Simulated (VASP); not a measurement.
# Li3LaBi2 (P-3m1) in VASP: a series of runs, part 2 of 2

VASP 6.6.1. The steps go on from the part before.

### Step 5. Single point, r2SCAN

This run uses another cell than the first one, of 26.06 Å³/atom.

The input, POSCAR:

```
Li3LaBi2
1.0
    4.8251765177      0.0000000000      0.0000000000
   -2.4125882588      4.1787254420      0.0000000000
    0.0000000000      0.0000000000      7.7537613500
Li La Bi
3 1 2
Direct
    0.3333333333      0.6666666667      0.6420585756
    0.6666666667      0.3333333333      0.3579414244
    0.0000000000      0.0000000000      0.5000000000
    0.0000000000      0.0000000000      0.0000000000
    0.3333333333      0.6666666667      0.2537821478
    0.6666666667      0.3333333333      0.7462178522
```

The input, INCAR.step1:

```
ALGO = Normal ; EDIFF = 1E-4
ENCUT = 520 ; GGA = PE
ISMEAR = -1 ; LASPH = True
LCHARG = False ; LREAL = False
LWAVE = True ; NBANDS = 34
NELM = 60 ; PREC = Accurate
SIGMA = 0.02
```

The input, INCAR.step2:

```
ALGO = Normal ; EDIFF = 1E-7
ENCUT = 520 ; ISIF = 2
ISMEAR = -1 ; ISTART = 1
LASPH = True ; LCHARG = True
LELF = True ; LMIXTAU = True
LREAL = False ; LVHAR = True
LWAVE = False ; METAGGA = R2SCAN
NBANDS = 34 ; NELM = 60
PREC = Accurate ; SIGMA = 0.02
```

The input, KPOINTS:

```
k-points
0
Gamma
  6 6 4
```

Potentials or basis: VASP PAW PBE potentials, release 64 (Li_sv, La, Bi_d).

Started as:

```sh
$ cat potpaw_PBE.64/Li_sv/POTCAR potpaw_PBE.64/La/POTCAR potpaw_PBE.64/Bi_d/POTCAR > POTCAR
$ cp INCAR.step1 INCAR
$ mpirun -np 1 vasp_std > vasp.out
$ cp INCAR.step2 INCAR
$ mpirun -np 1 vasp_std > vasp.out
```

OUTCAR:

```text
EDIFF = 1E-7
   ENCUT = 520
   ISIF = 2
   ISMEAR = -1
   ISTART = 1
   LASPH = True
   LREAL = False
   METAGGA = R2SCAN
   NELM = 60
   PREC = Accurate

 ion  position               nearest neighbor table
   1  0.333  0.667  0.642-   6 2.90   6 2.90   6 2.90   5 3.01
   2  0.667  0.333  0.358-   5 2.90   5 2.90   5 2.90   6 3.01
   3  0.000  0.000  0.500-
   4  0.000  0.000  0.000-   5 3.41   6 3.41   5 3.41   6 3.41   6 3.41   5 3.41
   5  0.333  0.667  0.254-   2 2.90   2 2.90   2 2.90   1 3.01   4 3.41   4 3.41   4 3.41
   6  0.667  0.333  0.746-   1 2.90   1 2.90   1 2.90   2 3.01   4 3.41   4 3.41   4 3.41

  LATTYP: Found a hexagonal cell.
 ALAT       =     4.8251765177
 C/A-ratio  =     1.6069383828

  Lattice vectors:

 A1 = (   4.8251765177,   0.0000000000,   0.0000000000)
 A2 = (  -2.4125882588,   4.1787254420,   0.0000000000)
 A3 = (   0.0000000000,   0.0000000000,   7.7537613500)

Analysis of symmetry for initial positions (statically):
=====================================================================
 Subroutine PRICEL returns:
 Original cell was already a primitive cell.

 Routine SETGRP: Setting up the symmetry group for a
 hexagonal supercell.

 Subroutine GETGRP returns: Found 12 space group operations
 (whereof 12 operations were pure point group operations)
 out of a pool of 24 trial point group operations.

The static configuration has the point symmetry D_3d.

Analysis of symmetry for dynamics (positions and initial velocities):
=====================================================================
 Subroutine PRICEL returns:
 Original cell was already a primitive cell.

 Routine SETGRP: Setting up the symmetry group for a
 hexagonal supercell.

 Subroutine GETGRP returns: Found 12 space group operations
 (whereof 12 operations were pure point group operations)
 out of a pool of 24 trial point group operations.
[... 126 lines left out ...]
   IMIX   =      4    mixing-type and parameters
     AMIX     =   0.40;   BMIX     =  1.00
     AMIX_MAG =   1.60;   BMIX_MAG =  1.00
  volume/ion in A,a.u.               =      26.06       175.84
  Fermi-wavevector in a.u.,A,eV,Ry     =   1.119545  2.115634 17.053293  1.253382
  Thomas-Fermi vector in A             =   2.256185
   LORBIT       =      0    0 simple, 1 ext, 2 COOP (PROOUT), +10 PAW based schemes
   METAGGA = R2SCAN    functional components
   LHFCALC =     F    Hartree Fock is set to
   AEXX    =    0.0000 exact exchange contribution
   IVDW    =     0    specifies the selected vdW correction
   LEPSILON=     F    determine dielectric tensor
   LRPA    =     F    only Hartree local field effects (RPA)
 non-spin polarized calculation
  energy-cutoff  :      520.00
  volume of cell :      156.34
 maximum number of plane-waves:      4229
   NGX = 17   NGY = 17   NGZ = 29

 number of electron      50.0000022 magnetization

 Free energy of the ion-electron system (eV)
  ---------------------------------------------------
  ext. energy  EPLUGINS =         0.00000000
  ---------------------------------------------------
  free energy    TOTEN  =      -159.24619305 eV

  energy without entropy =     -159.24619301  energy(sigma->0) =     -159.24619303

 E-fermi :   5.2595     XC(G=0):  -9.4257

 val. band max:        5.0174543670   @ k =   0.0000   0.0000   0.0000
 cond. band min:       5.5234081041   @ k =   0.5000   0.0000   0.5000
 fundamental gap:      0.5059537371
 Fermi energy:         5.2595137181

 k-point     1 :       0.0000    0.0000    0.0000
  band No.  band energies     occupation
      1     -43.7637      2.00000
      2     -43.0139      2.00000
      3     -43.0122      2.00000
      4     -29.4485      2.00000
      5     -17.3325      2.00000
      6     -17.3325      2.00000
[... 877 lines left out ...]
     33       7.2885      0.00000
     34       7.2886      0.00000

------------------------ aborting loop because EDIFF is reached ----------------------------------------

  FORCE on cell =-STRESS in cart. coord.  units (eV):
  Direction    XX          YY          ZZ          XY          YZ          ZX
  --------------------------------------------------------------------------------------
  -------------------------------------------------------------------------------------
  Total       -2.2427168     -2.2427168     -2.2490770     -0.0000000      0.0000000     -0.0000000
  in kB      -22.9834674    -22.9834674    -23.0486471     -0.0000000      0.0000000     -0.0000000
  external PRESSURE =     -23.0051940 kB  Pullay stress =       0.0000000 kB

 VOLUME and BASIS-vectors are now :
 -----------------------------------------------------------------------------
  energy-cutoff  :      520.00
  volume of cell :      156.34
      direct lattice vectors                 reciprocal lattice vectors
     4.825176518  0.000000000  0.000000000     0.207246304  0.119653709  0.000000000
    -2.412588259  4.178725442  0.000000000     0.000000000  0.239307419  0.000000000
     0.000000000  0.000000000  7.753761350     0.000000000  0.000000000  0.128969665

 POSITION                                       TOTAL-FORCE (eV/Angst)
 -----------------------------------------------------------------------------------
     -0.00000      2.78582      4.97837        -0.000000      0.000000     -0.034026
      2.41259      1.39291      2.77539         0.000000      0.000000      0.034026
      0.00000      0.00000      3.87688         0.000000      0.000000      0.000000
      0.00000      0.00000      0.00000         0.000000      0.000000      0.000000
     -0.00000      2.78582      1.96777        -0.000000      0.000000      0.006454
      2.41259      1.39291      5.78600        -0.000000     -0.000000     -0.006454
 -----------------------------------------------------------------------------------
    total drift:                                0.000000     -0.000000      0.000000

  FREE ENERGIE OF THE ION-ELECTRON SYSTEM (eV)
  ---------------------------------------------------
  free  energy   TOTEN  =      -159.2461930525 eV

  energy  without entropy=     -159.2461930102  energy(sigma->0) =     -159.24619303
```

OUTCAR.step1:

```text
EDIFF = 1E-4
   ENCUT = 520
   GGA = PE
   ISMEAR = -1
   LASPH = True
   LREAL = False
[... 1120 lines left out ...]
      0.00000      0.00000      0.00000        -0.000000      0.000000      0.000000
     -0.00000      2.78582      1.96777        -0.000000      0.000000     -0.003434
      2.41259      1.39291      5.78600         0.000000      0.000000      0.003434
 -----------------------------------------------------------------------------------
    total drift:                                0.000000      0.000000      0.000000

  FREE ENERGIE OF THE ION-ELECTRON SYSTEM (eV)
  ---------------------------------------------------
  free  energy   TOTEN  =       -22.8445716330 eV

  energy  without entropy=      -22.8445614644  energy(sigma->0) =      -22.84456655
```

OSZICAR.step1:

```text
N       E                     dE             d eps       ncg     rms          rms(c)
DAV:   1     0.542178599976E+03    0.54218E+03   -0.22060E+04  1640   0.184E+03
DAV:   2     0.572374593217E+02   -0.48494E+03   -0.46578E+03  1898   0.450E+02
DAV:   3    -0.128477558738E+02   -0.70085E+02   -0.69273E+02  1986   0.189E+02
DAV:   4    -0.211762471786E+02   -0.83285E+01   -0.82850E+01  2836   0.537E+01
DAV:   5    -0.227669728154E+02   -0.15907E+01   -0.15885E+01  3008   0.192E+01    0.383E+00
DAV:   6    -0.228205726812E+02   -0.53600E-01   -0.33504E+00  2936   0.836E+00    0.178E+00
DAV:   7    -0.228330648816E+02   -0.12492E-01   -0.39855E-01  2776   0.399E+00    0.859E-01
DAV:   8    -0.228429384474E+02   -0.98736E-02   -0.63582E-02  2792   0.168E+00    0.399E-01
DAV:   9    -0.228445888528E+02   -0.16504E-02   -0.67061E-03  2704   0.551E-01    0.774E-02
DAV:  10    -0.228445716330E+02    0.17220E-04   -0.56905E-04  2368   0.159E-01
   1 F= -.22844572E+02 E0= -.22844567E+02  d E =-.101686E-04
```

It took 9.2 min on 1 thread of Intel Xeon 6975P-C (Granite Rapids), shared host; peak memory 0.4 GiB.

Results:

```
Free energy            : -159.2462 eV
Largest force          : 0.034 eV/Å
Band gap on the k mesh : 0.51 eV (least direct gap 1.09 eV)
```

Forces in eV/Å, atoms in the order of the input:
```
Li   0.000  0.000 -0.034
Li   0.000  0.000  0.034
Li   0.000  0.000  0.000
La   0.000  0.000  0.000
Bi   0.000  0.000  0.006
Bi   0.000  0.000 -0.006
```

Caveat: the cutoff is under 1.25 times the usual one of these potentials, so pressure, stress and relaxed cells hold a basis-set (Pulay) error; the PAW data sets were made with another functional, which shifts forces and pressure a little; spin-orbit coupling is left out, which moves the levels of the heavy elements.

### Step 6. The runs side by side

| cell | gap on the mesh (eV) | largest force (eV/Å) |
| --- | --- | --- |
| a = 4.732, b = 4.732, c = 7.605 Å, angles 90.0, 90.0, 120.0°, 6 atoms, atomic positions A | 0.41 | 0.02 |
| a = 4.764, b = 4.764, c = 7.655 Å, angles 90.0, 90.0, 120.0°, 6 atoms, atomic positions B | 0.44 | 0.01 |
| a = 4.795, b = 4.795, c = 7.705 Å, angles 90.0, 90.0, 120.0°, 6 atoms, atomic positions C | 0.47 | 0.03 |
| a = 4.825, b = 4.825, c = 7.754 Å, angles 90.0, 90.0, 120.0°, 6 atoms, atomic positions D | 0.51 | 0.03 |

Alike in all rows: task single point; level r2SCAN; potentials or basis VASP PAW PBE potentials, release 64 (Li_sv, La, Bi_d); no spin polarisation; k mesh 6 × 6 × 4; cutoff (eV) 520; smearing fermi-dirac 0.02 eV.

Caveats: the cutoff is under 1.25 times the usual one of these potentials, so pressure, stress and relaxed cells hold a basis-set (Pulay) error; the PAW data sets were made with another functional, which shifts forces and pressure a little; spin-orbit coupling is left out, which moves the levels of the heavy elements.

Total energies depend on the potentials used, so only differences within one code and one set of settings carry meaning.
